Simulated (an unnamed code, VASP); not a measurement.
# Cross-check of SnS2 (Berndtite-2T) between VASP and the unnamed code

One calculation is typed for both programs; each brings its own data sets. How far apart do they land? The cell is taken from a series of runs on this material, whose earlier steps may have relaxed, scaled, displaced or heated it; both programs get it as it stands.

Program: the unnamed code. Level of theory: plane waves, with VASP 6.6.1 beside it; RPBE. Results are calculated unless marked as measured.

## 1. Set-up

The structure is trigonal, space group P-3m1 (No. 164). Conventional cell: a = 3.739 Å, b = 3.739 Å, c = 7.818 Å, α = 90.00°, β = 90.00°, γ = 120.00°. Nearest to Sn lie 6 S at 2.62 Å. S has 3 Sn at 2.62 Å nearest. Farther neighbours and most contacts between anions are not listed.

## 2. VASP: zone-centre phonons, RPBE

Second derivatives magnify differences that forces hide, and they need a tight electronic threshold.

Lines of VASP's logs that name or quote its potential files are left out.

File INCAR:

```
SYSTEM = SnS2
PREC = Accurate
ENCUT = 500
EDIFF = 1E-08
NELM = 120
ISMEAR = 0
SIGMA = 0.01
LREAL = .FALSE.
ALGO = Normal
GGA = RP
NBANDS = 19
LORBIT = 11
LWAVE = .FALSE.
LCHARG = .FALSE.
ISIF = 2
IBRION = 8
LASPH = .TRUE.
GGA_COMPAT = .FALSE.
EFERMI = MIDGAP
KPAR = 2
```

File POSCAR:

```
SnS2
1.0
    3.7387552170      0.0000000000      0.0000000000
   -1.8693776085      3.2378569964      0.0000000000
    0.0000000000      0.0000000000      7.8181617530
Sn S
1 2
Direct
    0.0000000000      0.0000000000      0.0000000000
    0.3333333333      0.6666666667      0.1893088625
    0.6666666667      0.3333333333      0.8106911375
```

File KPOINTS:

```
Automatic mesh
0
Gamma
9 9 4
0 0 0
```

The projector-augmented-wave data sets are Sn_d and S (PBE family, release 64).

On the command line:

```bash
> mpirun -np 2 vasp_std
```

Numbers of over 12 decimals in the logs are rounded to 6 here.

The log of the run:

```text
[banner, memory and clock lines left out]
running    2 mpi-ranks, on    1 nodes
 distrk:  each k-point on    1 cores,    2 groups
 distr:  one band on    1 cores,    1 groups

 POSCAR found type information on POSCAR SnS
 POSCAR found :  2 types and       3 ions
|                                                                             |
|               ----> ADVICE to this user running VASP <----                  |
|                                                                             |
|     You enforced a specific xc type in the INCAR file but a different       |
|     [... a line on the potential file left out ...]
|     I HOPE YOU KNOW WHAT YOU ARE DOING!                                     |
|                                                                             |

 LDA part: xc-table for (Slater+PW92), standard interpolation
 POSCAR, INCAR and KPOINTS ok, starting setup
 FFT: planning ... GRIDC
 FFT: planning ... GRID_SOFT
 FFT: planning ... GRID
 WAVECAR not read
 entering main loop
       N       E                     dE             d eps       ncg     rms          rms(c)
DAV:   1     0.209100553814E+03    0.20910E+03   -0.11896E+04  1651   0.143E+03
DAV:   2     0.110928834481E+02   -0.19801E+03   -0.19211E+03  1893   0.357E+02
DAV:   3    -0.119653112025E+02   -0.23058E+02   -0.22497E+02  1983   0.117E+02
DAV:   4    -0.128358394743E+02   -0.87053E+00   -0.86878E+00  2094   0.247E+01
DAV:   5    -0.128635929964E+02   -0.27754E-01   -0.27752E-01  2428   0.417E+00    0.854E+00
DAV:   6    -0.123624214186E+02    0.50117E+00   -0.11195E+00  2499   0.111E+01    0.634E+00
DAV:   7    -0.123527112600E+02    0.97102E-02   -0.32547E-01  1982   0.366E+00    0.201E+00
DAV:   8    -0.123527676085E+02   -0.56349E-04   -0.35167E-02  2279   0.187E+00    0.591E-01
DAV:   9    -0.123535387948E+02   -0.77119E-03   -0.38878E-03  1838   0.473E-01    0.181E-01
DAV:  10    -0.123535504752E+02   -0.11680E-04   -0.44590E-04  2357   0.155E-01    0.945E-02
DAV:  11    -0.123536693656E+02   -0.11889E-03   -0.22573E-04  1838   0.912E-02    0.323E-02
DAV:  12    -0.123536673839E+02    0.19817E-05   -0.67884E-06  2175   0.195E-02    0.263E-02
DAV:  13    -0.123536714827E+02   -0.40988E-05   -0.10517E-05  1818   0.211E-02    0.707E-03
DAV:  14    -0.123536714174E+02    0.65206E-07   -0.37935E-07  2149   0.399E-03    0.224E-03
DAV:  15    -0.123536715016E+02   -0.84104E-07   -0.23007E-07  1937   0.279E-03    0.125E-03
DAV:  16    -0.123536715184E+02   -0.16859E-07   -0.44552E-08  2038   0.133E-03    0.457E-04
DAV:  17    -0.123536714934E+02    0.24984E-07   -0.43065E-09  1449   0.449E-04    0.220E-04
DAV:  18    -0.123536714976E+02   -0.41823E-08   -0.10211E-09  1048   0.211E-04
   1 F= -.12353671E+02 E0= -.12353671E+02  d E =0.000000E+00
 Linear response reoptimize wavefunctions to high precision
DAV:   1    -0.123536715066E+02   -0.89594E-08   -0.27745E-10  1235   0.145E-04
DAV:   2    -0.123536715066E+02   -0.90949E-11   -0.43299E-11   949   0.582E-05
 Linear response DOF=           4
 Linear response progress:
  Degree of freedom:   1/  4
       N       E                     dE             d eps       ncg     rms          rms(c)
RMM:   1    -0.208463175449E+00   -0.20846E+00    0.84400E-01  4306   0.137E+01
RMM:   2    -0.213678955434E+00   -0.52158E-02   -0.15198E-02  6525   0.960E-01    0.104E-01
RMM:   3    -0.213374609467E+00    0.30435E-03   -0.13397E-03  7142   0.253E-01    0.594E-02
RMM:   4    -0.212855528136E+00    0.51908E-03   -0.14441E-04  7039   0.911E-02    0.233E-02
RMM:   5    -0.212676394905E+00    0.17913E-03   -0.23583E-05  7241   0.355E-02    0.710E-03
RMM:   6    -0.212667212448E+00    0.91825E-05   -0.31011E-06  7668   0.132E-02    0.195E-03
RMM:   7    -0.212675681338E+00   -0.84689E-05   -0.54444E-07  7937   0.470E-03    0.598E-04
RMM:   8    -0.212683263556E+00   -0.75822E-05   -0.23176E-06  7518   0.194E-03    0.224E-04
RMM:   9    -0.212683462606E+00   -0.19905E-06   -0.27190E-07  8147   0.786E-04    0.592E-05
RMM:  10    -0.212684077860E+00   -0.61525E-06    0.95780E-08  7664   0.363E-04    0.187E-05
RMM:  11    -0.212684003019E+00    0.74842E-07   -0.79806E-09  8265   0.173E-04    0.256E-05
RMM:  12    -0.212683950596E+00    0.52422E-07   -0.51140E-10  7667   0.935E-05    0.732E-06
RMM:  13    -0.212683905967E+00    0.44630E-07    0.42223E-09  8269   0.500E-05    0.430E-06
RMM:  14    -0.212683908026E+00   -0.20591E-08    0.80400E-09  8142   0.274E-05    0.622E-06
 first order change of Fermi-energy   0.20059E-04
 force on displaced ion       1 direction 1 :  -5.199   0.000   0.000
 Linear response progress:
  Degree of freedom:   2/  4
       N       E                     dE             d eps       ncg     rms          rms(c)
RMM:   1    -0.227687085679E+00   -0.22769E+00    0.94459E-01  2026   0.145E+01
RMM:   2    -0.231582492749E+00   -0.38954E-02   -0.17353E-02  2957   0.958E-01    0.196E-01
RMM:   3    -0.230274652379E+00    0.13078E-02   -0.17230E-03  3253   0.289E-01    0.997E-02
RMM:   4    -0.229242464262E+00    0.10322E-02   -0.30614E-04  3258   0.117E-01    0.471E-02
RMM:   5    -0.228570183900E+00    0.67228E-03   -0.19637E-04  3255   0.778E-02    0.179E-02
RMM:   6    -0.228507573850E+00    0.62610E-04   -0.38418E-05  3424   0.290E-02    0.113E-02
RMM:   7    -0.228621877757E+00   -0.11430E-03   -0.19014E-05  2978   0.158E-02    0.297E-03
RMM:   8    -0.228596812463E+00    0.25065E-04   -0.12174E-05  3288   0.602E-03    0.712E-04
RMM:   9    -0.228600788289E+00   -0.39758E-05   -0.58282E-06  3241   0.265E-03    0.348E-04
RMM:  10    -0.228603935259E+00   -0.31470E-05   -0.21196E-06  3350   0.119E-03    0.189E-04
RMM:  11    -0.228604796036E+00   -0.86078E-06   -0.13448E-06  3508   0.494E-04    0.544E-05
RMM:  12    -0.228604703891E+00    0.92146E-07   -0.31428E-07  3581   0.200E-04    0.347E-05
RMM:  13    -0.228604850535E+00   -0.14664E-06   -0.11231E-08  3622   0.925E-05    0.130E-05
RMM:  14    -0.228604906283E+00   -0.55748E-07   -0.18737E-07  3598   0.387E-05    0.950E-06
RMM:  15    -0.228604976027E+00   -0.69744E-07   -0.97566E-08  3255   0.196E-05    0.384E-06
RMM:  16    -0.228604987005E+00   -0.10977E-07   -0.10379E-07  3606   0.108E-05    0.132E-06
RMM:  17    -0.228604983647E+00    0.33577E-08   -0.19665E-08  2806   0.586E-06    0.610E-07
 first order change of Fermi-energy   0.50604E-05
 force on displaced ion       1 direction 3 :  -0.000   0.000 -16.772
 Linear response progress:
  Degree of freedom:   3/  4
       N       E                     dE             d eps       ncg     rms          rms(c)
RMM:   1    -0.103055392114E+00   -0.10306E+00    0.19919E-02 14327   0.183E+00
RMM:   2    -0.102554223597E+00    0.50117E-03   -0.29476E-03 10983   0.357E-01    0.128E-01
RMM:   3    -0.103006616514E+00   -0.45239E-03   -0.28923E-04 11968   0.113E-01    0.591E-02
RMM:   4    -0.103497074000E+00   -0.49046E-03   -0.85646E-05 12134   0.573E-02    0.148E-02
RMM:   5    -0.103586227474E+00   -0.89153E-04   -0.64302E-06 12437   0.190E-02    0.783E-03
RMM:   6    -0.103576818370E+00    0.94091E-05   -0.45417E-07 12653   0.562E-03    0.423E-03
RMM:   7    -0.103592392494E+00   -0.15574E-04    0.68843E-07 12169   0.257E-03    0.411E-04
RMM:   8    -0.103589462369E+00    0.29301E-05    0.17179E-06 13355   0.741E-04    0.221E-04
RMM:   9    -0.103589024269E+00    0.43810E-06   -0.40371E-07 12413   0.303E-04    0.406E-05
RMM:  10    -0.103589726669E+00   -0.70240E-06   -0.39433E-07 13557   0.111E-04    0.428E-05
RMM:  11    -0.103589711882E+00    0.14787E-07    0.47783E-07 13128   0.440E-05    0.109E-05
RMM:  12    -0.103589701041E+00    0.10841E-07   -0.12591E-07 14105   0.175E-05    0.247E-06
RMM:  13    -0.103589716371E+00   -0.15330E-07   -0.15924E-07 11529   0.887E-06    0.104E-06
RMM:  14    -0.103589716167E+00    0.20380E-09   -0.10917E-07  9566   0.619E-06    0.199E-07
RMM:  15    -0.103589716384E+00   -0.21756E-09   -0.11062E-07  7163   0.574E-06    0.136E-07
RMM:  16    -0.103589716571E+00   -0.18665E-09   -0.10666E-07  6079   0.562E-06    0.174E-08
 first order change of Fermi-energy  -0.39825E-04
 force on displaced ion       2 direction 1 :  -3.256  -0.001  -0.000
 Linear response progress:
  Degree of freedom:   4/  4
       N       E                     dE             d eps       ncg     rms          rms(c)
RMM:   1    -0.129600447635E+00   -0.12960E+00    0.68490E-03  3758   0.190E+00
RMM:   2    -0.126906042135E+00    0.26944E-02   -0.27392E-03  3023   0.322E-01    0.183E-01
RMM:   3    -0.126787101041E+00    0.11894E-03   -0.31093E-04  3142   0.105E-01    0.719E-02
RMM:   4    -0.126837026523E+00   -0.49925E-04   -0.64909E-05  3312   0.511E-02    0.342E-02
RMM:   5    -0.126903223205E+00   -0.66197E-04   -0.27078E-05  3147   0.300E-02    0.118E-02
RMM:   6    -0.126897055463E+00    0.61677E-05   -0.17201E-06  3234   0.103E-02    0.439E-03
RMM:   7    -0.126891404167E+00    0.56513E-05   -0.72425E-07  2967   0.386E-03    0.949E-04
RMM:   8    -0.126894589603E+00   -0.31854E-05   -0.79645E-08  3147   0.160E-03    0.335E-04
RMM:   9    -0.126895103258E+00   -0.51366E-06   -0.13876E-07  3176   0.825E-04    0.129E-04
RMM:  10    -0.126894500962E+00    0.60230E-06    0.10091E-08  3461   0.268E-04    0.677E-05
RMM:  11    -0.126894459416E+00    0.41546E-07   -0.57217E-07  2995   0.129E-04    0.250E-05
RMM:  12    -0.126894490430E+00   -0.31014E-07    0.79361E-08  3452   0.475E-05    0.734E-06
RMM:  13    -0.126894474326E+00    0.16104E-07    0.40533E-08  3338   0.203E-05    0.335E-06
RMM:  14    -0.126894467073E+00    0.72524E-08    0.49750E-08  3517   0.103E-05    0.122E-06
 first order change of Fermi-energy  -0.32108E-01
 force on displaced ion       2 direction 3 :   0.000   0.000  -9.113
 Linear response finished
```

OUTCAR, selected parts (step 2):

```text
ion  position               nearest neighbor table
   1  0.000  0.000  0.000-   2 2.62   3 2.62   2 2.62   3 2.62   3 2.62   2 2.62
   2  0.333  0.667  0.189-   1 2.62   1 2.62   1 2.62
   3  0.667  0.333  0.811-   1 2.62   1 2.62   1 2.62

  LATTYP: Found a hexagonal cell.
 ALAT       =     3.7387552170
 C/A-ratio  =     2.0911135657

 Subroutine GETGRP returns: Found 12 space group operations
 (whereof 12 operations were pure point group operations)

The static configuration has the point symmetry D_3d.

 Found     43 irreducible k-points:

   k-points           NKPTS =     43   k-points in BZ     NKDIM =     43   number of bands    NBANDS=     19

   dimension x,y,z NGX =    28 NGY =   28 NGZ =   60
   dimension x,y,z NGXF=    56 NGYF=   56 NGZF=  120

   ENCUT  =  500.0 eV  36.75 Ry    6.06 a.u.   6.82  6.82 14.25*2*pi/ulx,y,z

   NELECT =      26.0000    total number of electrons

 k-points in reciprocal lattice and weights: Automatic mesh
   0.00000000  0.00000000  0.00000000       0.003
   0.11111111  0.00000000  0.00000000       0.019
   0.22222222  0.00000000  0.00000000       0.019
   0.33333333  0.00000000  0.00000000       0.019
   0.44444444  0.00000000  0.00000000       0.019
   0.11111111  0.11111111  0.00000000       0.019
   0.22222222  0.11111111  0.00000000       0.037
   0.33333333  0.11111111  0.00000000       0.037
   0.44444444  0.11111111  0.00000000       0.019
[...]
0.33333333  0.22222222  0.50000000       0.037
   0.33333333  0.33333333  0.50000000       0.006

 average (electrostatic) potential at core
       1-105.1063       2 -88.9179       3 -88.9179

  Total       -0.0666121     -0.0666121     -0.0436968      0.0000000      0.0000000      0.0000000
  in kB       -1.1276493     -1.1276493     -0.7397265      0.0000000      0.0000000      0.0000000
  external PRESSURE =      -0.9983417 kB  Pullay stress =       0.0000000 kB

  energy-cutoff  :      500.00
  volume of cell :       94.64
      direct lattice vectors                 reciprocal lattice vectors
     3.738755217  0.000000000  0.000000000     0.267468701  0.154423126  0.000000000
    -1.869377609  3.237856996  0.000000000     0.000000000  0.308846253  0.000000000
     0.000000000  0.000000000  7.818161753     0.000000000  0.000000000  0.127907305

 POSITION                                       TOTAL-FORCE (eV/Angst)
 -----------------------------------------------------------------------------------
      0.00000      0.00000      0.00000         0.000000      0.000000     -0.000000
     -0.00000      2.15857      1.48005         0.000000      0.000000     -0.006565
      1.86938      1.07929      6.33811        -0.000000      0.000000      0.006565
 -----------------------------------------------------------------------------------
    total drift:                               -0.000000     -0.000000      0.000000

 Eigenvectors and eigenvalues of the dynamical matrix
 ----------------------------------------------------

   1 f  =    9.923465 THz    62.350972 2PiTHz  331.011178 cm-1    41.040137 meV
             X         Y         Z           dx          dy          dz
      0.000000  0.000000  0.000000     0.000000    0.000000   -0.592151
     -0.000000  2.158571  1.480047     0.000000    0.000000    0.569806
      1.869378  1.079286  6.338114    -0.000000   -0.000000    0.569806

   2 f  =    8.658391 THz    54.402276 2PiTHz  288.812838 cm-1    35.808212 meV
             X         Y         Z           dx          dy          dz
      0.000000  0.000000  0.000000     0.000000    0.000000   -0.000000
     -0.000000  2.158571  1.480047     0.000000    0.000000    0.707107
      1.869378  1.079286  6.338114    -0.000000   -0.000000   -0.707107

   3 f  =    5.541694 THz    34.819493 2PiTHz  184.851030 cm-1    22.918596 meV
             X         Y         Z           dx          dy          dz
      0.000000  0.000000  0.000000    -0.590346    0.000003   -0.000000
     -0.000000  2.158571  1.480047     0.570741   -0.000003   -0.000000
      1.869378  1.079286  6.338114     0.570741   -0.000003   -0.000000

   4 f  =    5.541694 THz    34.819493 2PiTHz  184.851030 cm-1    22.918596 meV
             X         Y         Z           dx          dy          dz
      0.000000  0.000000  0.000000     0.000003    0.590346   -0.000000
     -0.000000  2.158571  1.480047    -0.000003   -0.570741   -0.000000
      1.869378  1.079286  6.338114    -0.000003   -0.570741   -0.000000

   5 f  =    5.443542 THz    34.202780 2PiTHz  181.577002 cm-1    22.512669 meV
             X         Y         Z           dx          dy          dz
      0.000000  0.000000  0.000000    -0.000000    0.000000   -0.000000
     -0.000000  2.158571  1.480047    -0.707107    0.000003   -0.000000
      1.869378  1.079286  6.338114     0.707107   -0.000003   -0.000000

   6 f  =    5.443542 THz    34.202780 2PiTHz  181.577002 cm-1    22.512669 meV
             X         Y         Z           dx          dy          dz
      0.000000  0.000000  0.000000     0.000000    0.000000   -0.000000
     -0.000000  2.158571  1.480047     0.000003    0.707107   -0.000000
      1.869378  1.079286  6.338114    -0.000003   -0.707107   -0.000000

   7 f/i=    0.001121 THz     0.007043 2PiTHz    0.037390 cm-1     0.004636 meV
             X         Y         Z           dx          dy          dz
      0.000000  0.000000  0.000000    -0.000000    0.000000    0.805827
     -0.000000  2.158571  1.480047    -0.000000    0.000000    0.418714
      1.869378  1.079286  6.338114    -0.000000    0.000000    0.418714

   8 f/i=    0.013030 THz     0.081869 2PiTHz    0.434627 cm-1     0.053887 meV
             X         Y         Z           dx          dy          dz
      0.000000  0.000000  0.000000     0.635742   -0.497316    0.000000
     -0.000000  2.158571  1.480047     0.328790   -0.257199    0.000000
      1.869378  1.079286  6.338114     0.328790   -0.257199    0.000000

   9 f/i=    0.013030 THz     0.081869 2PiTHz    0.434627 cm-1     0.053887 meV
             X         Y         Z           dx          dy          dz
      0.000000  0.000000  0.000000    -0.497316   -0.635742   -0.000000
     -0.000000  2.158571  1.480047    -0.257199   -0.328790   -0.000000
      1.869378  1.079286  6.338114    -0.257199   -0.328790   -0.000000

 ELASTIC MODULI CONTR FROM IONIC RELAXATION (kBar)
 Direction    XX          YY          ZZ          XY          YZ          ZX
 --------------------------------------------------------------------------------
 XX        -128.6607   -127.9428   -302.3693      0.0000     -8.8273      0.0000
 YY        -127.9428   -128.6607   -302.3693      0.0000      8.8273      0.0000
 ZZ        -302.3693   -302.3693   -712.5947      0.0000     -0.0000      0.0000
 XY           0.0000      0.0000      0.0000     -0.3589     -0.0000    -11.0248
 YZ          -8.8273      8.8273     -0.0000     -0.0000   -217.0840     -0.0000
 ZX           0.0000      0.0000      0.0000    -11.0248     -0.0000   -338.6165
 --------------------------------------------------------------------------------
```

(Continued in part 2 of 2.)

[Lines on the potential files, build, host, timing and source positions are cut from VASP's logs without a mark.]

[Logs are printed without paths, hosts, clocks, repeated set-up lines and the standing remarks that a program may print on its own settings, such as how far it seeks lower states.]

[Hosts, paths, dates, database ids (printed as entryN), source tags and the programs' standing remarks are cut or masked in the printed files.]

[VASP runs that did not converge can be left out without a line of their own.]
